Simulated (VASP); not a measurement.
# VCr (Cmmm) in VASP: a series of runs, part 2 of 2

VASP 6.6.1.

## (3) Single point, r2SCAN, collinear spin, ferromagnetic start

This run uses another cell than the first one, of 11.71 Å³/atom.

POSCAR reads:

```
VCr
1.0
    1.4317939467     -2.0719969526      0.0000000000
    1.4317939467      2.0719969526      0.0000000000
    0.0000000000      0.0000000000      3.9479034102
V Cr
1 1
Direct
    0.5000000000      0.5000000000      0.5000000000
    0.0000000000      0.0000000000      0.0000000000
```

INCAR.step1 reads:

```
SYSTEM = VCr
PREC = Accurate
ENCUT = 520
ISMEAR = -1
SIGMA = 0.1
LREAL = .False.
LASPH = .True.
NELM = 150
ISPIN = 2
MAGMOM = 1 2.1
LMAXMIX = 4
NBANDS = 24
GGA = PE
ALGO = Normal
EDIFF = 1E-4
LWAVE = .True.
LCHARG = .False.
```

INCAR.step2 reads:

```
SYSTEM = VCr
PREC = Accurate
ENCUT = 520
EDIFF = 1E-7
ISMEAR = -1
SIGMA = 0.1
LREAL = .False.
LASPH = .True.
NELM = 150
ALGO = Normal
ISIF = 2
LWAVE = .False.
LCHARG = .False.
ISPIN = 2
MAGMOM = 1 2.1
LORBIT = 11
LMAXMIX = 4
METAGGA = R2SCAN
LMIXTAU = .True.
NBANDS = 24
ISTART = 1
```

KPOINTS reads:

```
Automatic mesh
0
Gamma
  12 12 7
  0 0 0
```

Potentials or basis: VASP PAW PBE potentials, release 64 (V_sv, Cr_pv).

Launch:

```bash
> cat potpaw_PBE.64/V_sv/POTCAR potpaw_PBE.64/Cr_pv/POTCAR > POTCAR
> cp INCAR.step1 INCAR
> mpirun -np 1 vasp_std > vasp.out
> cp INCAR.step2 INCAR
> mpirun -np 1 vasp_std > vasp.out
```

OUTCAR:

```text
SYSTEM = VCr
   PREC = Accurate
   ENCUT = 520
   EDIFF = 1E-7
   ISMEAR = -1
   LREAL = .False.
   LASPH = .True.
   NELM = 150
   ISIF = 2
   ISPIN = 2
   LORBIT = 11
   METAGGA = R2SCAN
   ISTART = 1

 ion  position               nearest neighbor table
   1  0.500  0.500  0.500-   2 2.44   2 2.44   2 2.44   2 2.44   2 2.86   2 2.86   2 2.86   2 2.86

   2  0.000  0.000  0.000-   1 2.44   1 2.44   1 2.44   1 2.44   1 2.86   1 2.86   1 2.86   1 2.86

  LATTYP: Found a base centered orthorhombic cell.
 ALAT       =     2.8635878934
 B/A-ratio  =     1.4471334771
 C/A-ratio  =     1.3786562722

  Lattice vectors:

 A1 = (   1.4317939467,  -2.0719969526,   0.0000000000)
 A2 = (   1.4317939467,   2.0719969526,   0.0000000000)
 A3 = (   0.0000000000,   0.0000000000,   3.9479034102)

Analysis of symmetry for initial positions (statically):
=====================================================================
 Subroutine PRICEL returns:
 Original cell was already a primitive cell.

 Routine SETGRP: Setting up the symmetry group for a
 base centered orthorhombic supercell.

 Subroutine GETGRP returns: Found  8 space group operations
 (whereof  8 operations were pure point group operations)
 out of a pool of  8 trial point group operations.

The static configuration has the point symmetry D_2h.

Analysis of symmetry for dynamics (positions and initial velocities):
=====================================================================
 Subroutine PRICEL returns:
 Original cell was already a primitive cell.

 Routine SETGRP: Setting up the symmetry group for a
 base centered orthorhombic supercell.

 Subroutine GETGRP returns: Found  8 space group operations
 (whereof  8 operations were pure point group operations)
 out of a pool of  8 trial point group operations.

The dynamic configuration has the point symmetry D_2h.

Analysis of structural, dynamic, and magnetic symmetry:
[... 146 lines left out ...]
   NGX =  9   NGY =  9   NGZ = 15

 number of electron      25.0000005 magnetization      -0.0001570

 number of electron      25.0000005 magnetization       0.0000015

 Free energy of the ion-electron system (eV)
  ---------------------------------------------------
  ext. energy  EPLUGINS =         0.00000000
  ---------------------------------------------------
  free energy    TOTEN  =       -29.03032497 eV

  energy without entropy =      -28.97992119  energy(sigma->0) =      -29.00512308

 E-fermi :  10.9548     XC(G=0): -14.9125

 val. band max:       10.9540029379   @ k =  -0.0833   0.0833   0.4286
 cond. band min:      10.9708004879   @ k =   0.4167   0.1667   0.4286
 fundamental gap:      0.0167975500
 Fermi energy:        10.9547541444

 spin component 1

 k-point     1 :       0.0000    0.0000    0.0000
  band No.  band energies     occupation
      1     -55.2273      1.00000
      2     -33.3264      1.00000
      3     -33.0134      1.00000
      4     -32.8994      1.00000
      5     -27.8947      1.00000
      6     -27.5247      1.00000
[... 637 lines left out ...]
     23      27.2058      0.00000
     24      28.6448      0.00000

 [... further k-points ...]

 spin component 2

 k-point     1 :       0.0000    0.0000    0.0000
  band No.  band energies     occupation
      1     -55.2273      1.00000
      2     -33.3264      1.00000
      3     -33.0134      1.00000
      4     -32.8994      1.00000
      5     -27.8947      1.00000
      6     -27.5247      1.00000
[... 637 lines left out ...]
     23      27.2058      0.00000
     24      28.6448      0.00000

 [... further k-points ...]
[... 5 lines left out ...]
  --------------------------------------------------------------------------------------
  -------------------------------------------------------------------------------------
  Total        1.5314939      1.4582668      1.6518800      0.0000000      0.0000000      0.0000000
  in kB      104.7513669     99.7427696    112.9855559      0.0000000      0.0000000      0.0000000
  external PRESSURE =     105.8265641 kB  Pullay stress =       0.0000000 kB

 VOLUME and BASIS-vectors are now :
 -----------------------------------------------------------------------------
  energy-cutoff  :      520.00
  volume of cell :       23.42
      direct lattice vectors                 reciprocal lattice vectors
     1.431793947 -2.071996953  0.000000000     0.349212260 -0.241313096  0.000000000
     1.431793947  2.071996953  0.000000000     0.349212260  0.241313096  0.000000000
     0.000000000  0.000000000  3.947903410     0.000000000  0.000000000  0.253299004

 POSITION                                       TOTAL-FORCE (eV/Angst)
 -----------------------------------------------------------------------------------
      1.43179      0.00000      1.97395        -0.000000     -0.000000      0.000000
      0.00000      0.00000      0.00000         0.000000      0.000000      0.000000
 -----------------------------------------------------------------------------------
    total drift:                                0.000000      0.000000      0.000000

  FREE ENERGIE OF THE ION-ELECTRON SYSTEM (eV)
  ---------------------------------------------------
  free  energy   TOTEN  =       -29.0303249701 eV

  energy  without entropy=      -28.9799211898  energy(sigma->0) =      -29.00512308

 total charge

# of ion       s       p       d       tot
------------------------------------------
    1        2.368   6.287   3.171  11.827
    2        0.694   6.404   4.234  11.333
--------------------------------------------------
tot          3.062  12.691   7.406  23.160

 magnetization (x)

# of ion       s       p       d       tot
------------------------------------------
    1        0.000   0.000   0.000   0.000
    2       -0.000   0.000  -0.000  -0.000
--------------------------------------------------
tot          0.000   0.000   0.000   0.000
```

OUTCAR.step1:

```text
SYSTEM = VCr
   PREC = Accurate
   ENCUT = 520
   ISMEAR = -1
   LREAL = .False.
   LASPH = .True.
[... 1542 lines left out ...]
      1.43179      0.00000      1.97395        -0.000000     -0.000000      0.000000
      0.00000      0.00000      0.00000         0.000000      0.000000      0.000000
 -----------------------------------------------------------------------------------
    total drift:                                0.000000      0.000000      0.000000

  FREE ENERGIE OF THE ION-ELECTRON SYSTEM (eV)
  ---------------------------------------------------
  free  energy   TOTEN  =       -18.5840917998 eV

  energy  without entropy=      -18.5321810417  energy(sigma->0) =      -18.55813642
```

Wall time 6.8 min (1 thread of AMD EPYC 9R45 (Zen 5), shared host); peak memory 0.23 GiB.

What came out:

- Free energy: -29.0303 eV
- Pressure: 10.6 GPa
- Net moment: 0.00 μB per cell
- Valence electrons inside the program's atomic spheres: V 11.83; Cr 11.33

Levels at points of the mesh, in eV from the Fermi level:
Spin up:
| k point | band 9 | band 10 | band 11 | band 12 | band 13 | band 14 | band 15 | band 16 | band 17 | band 18 |
| --- | --- | --- | --- | --- | --- | --- | --- | --- | --- | --- |
| (0.00, 0.00, 0.00) | -4.05 | -1.77 | -0.43 | -0.14 | 0.32 | 1.93 | 1.95 | 2.21 | 2.76 | 3.10 |
| (0.50, 0.00, 0.00) | -2.78 | -1.75 | -1.50 | -1.11 | -0.84 | 1.42 | 2.28 | 2.50 | 3.51 | 3.75 |
| (0.50, 0.50, 0.00) | -3.92 | -3.89 | -1.98 | 1.19 | 2.48 | 2.97 | 3.02 | 3.71 | 3.82 | 4.01 |
Spin down:
| k point | band 9 | band 10 | band 11 | band 12 | band 13 | band 14 | band 15 | band 16 | band 17 | band 18 |
| --- | --- | --- | --- | --- | --- | --- | --- | --- | --- | --- |
| (0.00, 0.00, 0.00) | -4.05 | -1.77 | -0.43 | -0.14 | 0.32 | 1.93 | 1.95 | 2.21 | 2.76 | 3.10 |
| (0.50, 0.00, 0.00) | -2.78 | -1.75 | -1.50 | -1.11 | -0.84 | 1.42 | 2.28 | 2.50 | 3.51 | 3.75 |
| (0.50, 0.50, 0.00) | -3.92 | -3.89 | -1.98 | 1.19 | 2.48 | 2.97 | 3.02 | 3.71 | 3.82 | 4.01 |

Caveat: the cell stands under pressure; the moments typed at the start vanished in this run; the PAW data sets were made with another functional, which shifts forces and pressure a little.
